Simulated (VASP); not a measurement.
Write the native input for VASP 6.6.1 that does the following.

* Task: single point
* Functional: PBE
* Potentials or basis: VASP PAW PBE potentials, release 64 (As, Ru_pv)
* Cutoff: 520 eV
* k mesh: 9 × 5 × 1
* Occupations: fermi-dirac, width 0.05 eV
* Spin: no spin polarisation
* Dipole correction: yes
* Further INCAR settings: ALGO = Normal; EDIFF = 1e-07; NBANDS = 46

The structure of As2Ru lies in POSCAR:

```
As2Ru
1.0
    2.9685000000      0.0000000000      0.0000000000
    0.0000000000      5.4279000000      0.0000000000
    0.0000000000      0.0000000000     22.8331311200
As Ru
6 3
Direct
    0.5000000000      0.6700000000      0.3284700622
    0.5000000000      0.3300000000      0.4007217001
    0.0000000000      0.8300000000      0.4638741811
    0.0000000000      0.1700000000      0.5361258189
    0.5000000000      0.6700000000      0.5992782999
    0.5000000000      0.3300000000      0.6715299378
    0.0000000000      0.0000000000      0.3645958811
    0.5000000000      0.5000000000      0.5000000000
    0.0000000000      0.0000000000      0.6354041189
```

The cell isn't the ideal one: the (0 1 0) slab of As2Ru, cut from the database cell, not relaxed.

The input as run:

INCAR

```
  PREC = Accurate
  ENCUT = 520
  EDIFF = 1E-7
  ISMEAR = -1
  SIGMA = 0.05
  LREAL = F
  LASPH = T
  NELM = 100
  ALGO = Normal
  ISIF = 2
  LWAVE = F
  LCHARG = F
  LDIPOL = T
  IDIPOL = 3
  DIPOL = 0.5 0.5 0.500
  GGA = PE
  NBANDS = 46
```

KPOINTS

```
regular mesh
0
Gamma
  9 5 1
```

Potentials or basis: VASP PAW PBE potentials, release 64 (As, Ru_pv).

Launch:

```bash
$ cat potpaw_PBE.64/As/POTCAR potpaw_PBE.64/Ru_pv/POTCAR > POTCAR
$ mpirun -np 1 vasp_std > vasp.out
```

It gave:

- Largest force: 1.711 eV/Å
- Band gap on the k mesh: 0.10 eV, indirect (least direct gap 0.21 eV)

It took 6 min on 1 thread of AMD EPYC 7R43 64-Core Processor (Zen 3), on a shared host, peak memory 0.49 GiB.
